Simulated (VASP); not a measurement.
# SrBe (R-3m) in VASP: single point with PBEsol

Aim: the single point of SrBe with PBEsol.

Everything below comes from runs of VASP 6.6.1. Logs are shortened: lines on timing, memory, paths and dates and some standing lists are left out, and cuts for length are marked.

**1. The cell of the first run**

Symmetry: R-3m, No. 166, trigonal system. The conventional cell has a = 3.494 Å, b = 3.494 Å, c = 17.075 Å, α = 90.00°, β = 90.00°, γ = 120.00°. Within 4.6 Å of Sr (site symmetry -3m) lie 6 Be at 3.49 Å and 6 Sr at 3.49 Å. Be (site symmetry -3m) has 6 Sr at 3.49 Å and 6 Be at 3.49 Å within 4.6 Å.

**2. Single point, PBEsol (Ca replaced by Be, lengths x 0.871, strained)**

INCAR

```
  ALGO = Normal
  EDIFF = 1E-6
  ENCUT = 520
  GGA = PS
  ISIF = 2
  ISMEAR = 0
  LASPH = True
  LCHARG = False
  LREAL = False
  LWAVE = False
  NBANDS = 13
  NELM = 100
  PREC = Accurate
  SIGMA = 0.1
```

KPOINTS

```
k-points
0
Gamma
  15 15 15
```

POSCAR

```
SrBe
1.0
    1.7471601795      1.0087233999      5.6918135307
   -1.7471601795      1.0087233999      5.6918135307
    0.0000000000     -2.0174467999      5.6918135307
Sr Be
1 1
Direct
    0.5000000000      0.5000000000      0.5000000000
    0.0000000000      0.0000000000      0.0000000000
```

Potentials or basis: VASP PAW PBE potentials, release 64 (Sr_sv, Be).

The run is started by

```bash
cat potpaw_PBE.64/Sr_sv/POTCAR potpaw_PBE.64/Be/POTCAR > POTCAR
mpirun -np 1 vasp_std > vasp.out
```

OUTCAR:

```text
EDIFF = 1E-6
   ENCUT = 520
   GGA = PS
   ISIF = 2
   ISMEAR = 0
   LASPH = True
   LREAL = False
   NELM = 100
   PREC = Accurate

 ion  position               nearest neighbor table
   1  0.500  0.500  0.500-   2 3.49   2 3.49   2 3.49   2 3.49   2 3.49   2 3.49
   2  0.000  0.000  0.000-   1 3.49   1 3.49   1 3.49   1 3.49   1 3.49   1 3.49

  LATTYP: Found a trigonal (rhomboedric) cell.
 ALAT       =     6.0387774308
 COS(alpha) =     0.8325838328

  Lattice vectors:

 A1 = (   1.7471601795,   1.0087233999,   5.6918135307)
 A2 = (  -1.7471601795,   1.0087233999,   5.6918135307)
 A3 = (   0.0000000000,  -2.0174467999,   5.6918135307)

Analysis of symmetry for initial positions (statically):
=====================================================================
 Subroutine PRICEL returns:
 Original cell was already a primitive cell.

 Routine SETGRP: Setting up the symmetry group for a
 trigonal (rhombohedral) supercell.

 Subroutine GETGRP returns: Found 12 space group operations
 (whereof 12 operations were pure point group operations)
 out of a pool of 12 trial point group operations.

The static configuration has the point symmetry D_3d.

Analysis of symmetry for dynamics (positions and initial velocities):
=====================================================================
 Subroutine PRICEL returns:
 Original cell was already a primitive cell.

 Routine SETGRP: Setting up the symmetry group for a
 trigonal (rhombohedral) supercell.

 Subroutine GETGRP returns: Found 12 space group operations
 (whereof 12 operations were pure point group operations)
 out of a pool of 12 trial point group operations.

The dynamic configuration has the point symmetry D_3d.

 Subroutine INISYM returns: Found 12 space group operations
 (whereof 12 operations are pure point group operations),
 and found     1 'primitive' translations

----------------------------------------------------------------------------------------

                                     Primitive cell

  volume of cell :      60.1876

  direct lattice vectors                    reciprocal lattice vectors
     1.747160180  1.008723400  5.691813531     0.286178683  0.165225340  0.058563643
    -1.747160180  1.008723400  5.691813531    -0.286178683  0.165225340  0.058563643
     0.000000000 -2.017446800  5.691813531     0.000000000 -0.330450680  0.058563643

  length of vectors
     6.038777431  6.038777431  6.038777431     0.335599988  0.335599988  0.335599988
[... 90 lines left out ...]
   TEBEG  =    0.0;   TEEND  =   0.0 temperature during run
   PSTRESS=    0.0 pullay stress
   NELECT =      12.0000    total number of electrons
   NUPDOWN=      -1.0000    fix difference up-down
   EMIN   =  10.00;   EMAX   =-10.00  energy-range for DOS
   EFERMI =   0.00;   METHOD = LEGACY
   ISMEAR =     0;   SIGMA  =   0.10  broadening in eV -4-tet -1-fermi 0-gaus
   EFERMI_NEDOS =   21; number of points for ismear=-14 and -15
   IALGO  =     38    algorithm
   IMIX   =      4    mixing-type and parameters
     AMIX     =   0.40;   BMIX     =  1.00
     AMIX_MAG =   1.60;   BMIX_MAG =  1.00
  volume/ion in A,a.u.               =      30.09       203.08
  Fermi-wavevector in a.u.,A,eV,Ry     =   0.956386  1.807307 12.444886  0.914673
  Thomas-Fermi vector in A             =   2.085309
   LORBIT       =      0    0 simple, 1 ext, 2 COOP (PROOUT), +10 PAW based schemes
   GGA     = PS    functional components
   LHFCALC =     F    Hartree Fock is set to
   AEXX    =    0.0000 exact exchange contribution
   IVDW    =     0    specifies the selected vdW correction
   LEPSILON=     F    determine dielectric tensor
   LRPA    =     F    only Hartree local field effects (RPA)
 non-spin polarized calculation
 Gauss-broadening in eV      SIGMA  =   0.10
  energy-cutoff  :      520.00
  volume of cell :       60.19
 maximum number of plane-waves:      1665
 NGX is ok and might be reduce to    48
   NGX = 23   NGY = 23   NGZ = 23

 number of electron      12.0000000 magnetization

 Free energy of the ion-electron system (eV)
  ---------------------------------------------------
  ext. energy  EPLUGINS =         0.00000000
  ---------------------------------------------------
  free energy    TOTEN  =        -3.58867026 eV

  energy without entropy =       -3.57927468  energy(sigma->0) =       -3.58397247

 E-fermi :   1.7996     XC(G=0):  -8.2723

 val. band max:        1.7937846416   @ k =  -0.1333   0.0667   0.0000
 cond. band min:       1.8025398080   @ k =  -0.3333   0.0667   0.0667
 fundamental gap:      0.0087551664
 Fermi energy:         1.7996034250

 k-point     1 :       0.0000    0.0000    0.0000
  band No.  band energies     occupation
      1     -33.9502      2.00000
      2     -15.9016      2.00000
      3     -15.5824      2.00000
      4     -15.5824      2.00000
      5      -3.0865      2.00000
      6       0.8405      2.00000
      7       1.6879      1.88567
      8       5.1192      0.00000
      9       5.1192      0.00000
     10       7.8322      0.00000
     11       7.8322      0.00000
     12       7.8520      0.00000
     13       8.0411      0.00000
[... 354 lines left out ...]
  band No.  band energies     occupation
      1     -33.9168      2.00000
      2     -15.8678      2.00000
      3     -15.8551      2.00000
      4     -15.6513      2.00000
      5      -2.4919      2.00000
      6       1.0695      2.00000
      7       2.2058      0.00000
      8       4.1497      0.00000
      9       5.8200      0.00000
     10       5.9247      0.00000
     11       6.7708      0.00000
     12       7.8527      0.00000
     13       8.0733      0.00000

 [... further k-points ...]

------------------------ aborting loop because EDIFF is reached ----------------------------------------

  FORCE on cell =-STRESS in cart. coord.  units (eV):
  Direction    XX          YY          ZZ          XY          YZ          ZX
  --------------------------------------------------------------------------------------
  -------------------------------------------------------------------------------------
  Total        0.7351985      0.7351985     -3.6036461     -0.0000000      0.0000000     -0.0000000
  in kB       19.5707944     19.5707944    -95.9281305     -0.0000000      0.0000000     -0.0000000
  external PRESSURE =     -18.9288472 kB  Pullay stress =       0.0000000 kB

 VOLUME and BASIS-vectors are now :
 -----------------------------------------------------------------------------
  energy-cutoff  :      520.00
  volume of cell :       60.19
      direct lattice vectors                 reciprocal lattice vectors
     1.747160180  1.008723400  5.691813531     0.286178683  0.165225340  0.058563643
    -1.747160180  1.008723400  5.691813531    -0.286178683  0.165225340  0.058563643
     0.000000000 -2.017446800  5.691813531     0.000000000 -0.330450680  0.058563643

 POSITION                                       TOTAL-FORCE (eV/Angst)
 -----------------------------------------------------------------------------------
      0.00000     -0.00000      8.53772        -0.000000     -0.000000     -0.000000
      0.00000      0.00000      0.00000         0.000000      0.000000      0.000000
 -----------------------------------------------------------------------------------
    total drift:                               -0.000000      0.000000     -0.000000

  FREE ENERGIE OF THE ION-ELECTRON SYSTEM (eV)
  ---------------------------------------------------
  free  energy   TOTEN  =        -3.5886702624 eV

  energy  without entropy=       -3.5792746752  energy(sigma->0) =       -3.58397247
```

stdout:

```text
POSCAR found type information on POSCAR SrBe
 POSCAR found :  2 types and       2 ions
 scaLAPACK will be used
 -----------------------------------------------------------------------------
|                                                                             |
|                                                                             |
|     You enforced a specific xc type in the INCAR file but a different       |
|     I HOPE YOU KNOW WHAT YOU ARE DOING!                                     |
|                                                                             |
 -----------------------------------------------------------------------------

 LDA part: xc-table for (Slater+PW92), standard interpolation
 POSCAR, INCAR and KPOINTS ok, starting setup
 FFT: planning ... GRIDC
 FFT: planning ... GRID_SOFT
 FFT: planning ... GRID
 WAVECAR not read
 entering main loop
```

It took 11 min on 1 thread of AMD EPYC 7R43 (Zen 3), shared host; peak memory 0.49 GiB.

What came out:

```yaml
Free_energy: -3.5887 eV
Pressure: -1.9 GPa
Band_gap_on_the_k_mesh: zero (bands 6 and 7 overlap by 0.97 eV)
```

Caveat: the cell differs from its parent crystal (Ca replaced by Be, lengths x 0.871, strained); the stress differs between the axes, so the cell is off its rest shape; the PAW data sets were made with another functional, which shifts forces and pressure a little.
